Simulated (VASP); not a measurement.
Here is a VASP 6.6.1 calculation.

INCAR

```
ALGO = Normal
EDIFF = 1E-7
ENCUT = 520
ISIF = 2
ISMEAR = -1
LASPH = T
LCHARG = T
LELF = T
LREAL = F
LVHAR = T
LWAVE = F
NBANDS = 40
NELM = 80
PREC = Accurate
SIGMA = 0.05
```

KPOINTS

```
k-points
0
Gamma
  7 7 4
```

File POSCAR:

```
Ga3Te3As
1.0
    6.9606365493     -2.0860307654      0.0000000000
    6.9606365493      2.0860307654      0.0000000000
   -1.1393950188      0.0000000000      7.2187191752
Te As Ga
3 1 3
Direct
    0.8047410000      0.8047410000      0.9663370000
    0.5738965000      0.5738965000      0.1919100000
    0.3091000000      0.3091000000      0.4185610000
    0.0665180000      0.0665180000      0.6857310000
    0.4968560000      0.4968560000      0.5169330000
    0.2508765000      0.2508765000      0.7371100000
    0.9980120000      0.9980120000      0.9834190000
```

Potentials or basis: VASP PAW LDA potentials, release 64 (Te, As, Ga_d).

Command:

```bash
$ cat potpaw_LDA.64/Te/POTCAR potpaw_LDA.64/As/POTCAR potpaw_LDA.64/Ga_d/POTCAR > POTCAR
$ mpirun -np 1 vasp_std > vasp.out
```

(1) Estimate the largest force.

(2) Estimate the pressure.

Results:

(1) 0.253 eV/Å.

(2) -3.7 GPa.

Caveat: the cell stands under tension.

The LDA single point behind this (7 atoms in its input) needed 6.9 min of wall time on one MPI rank of AMD EPYC 9R45 (Zen 5). The host was shared, so the time is rough.
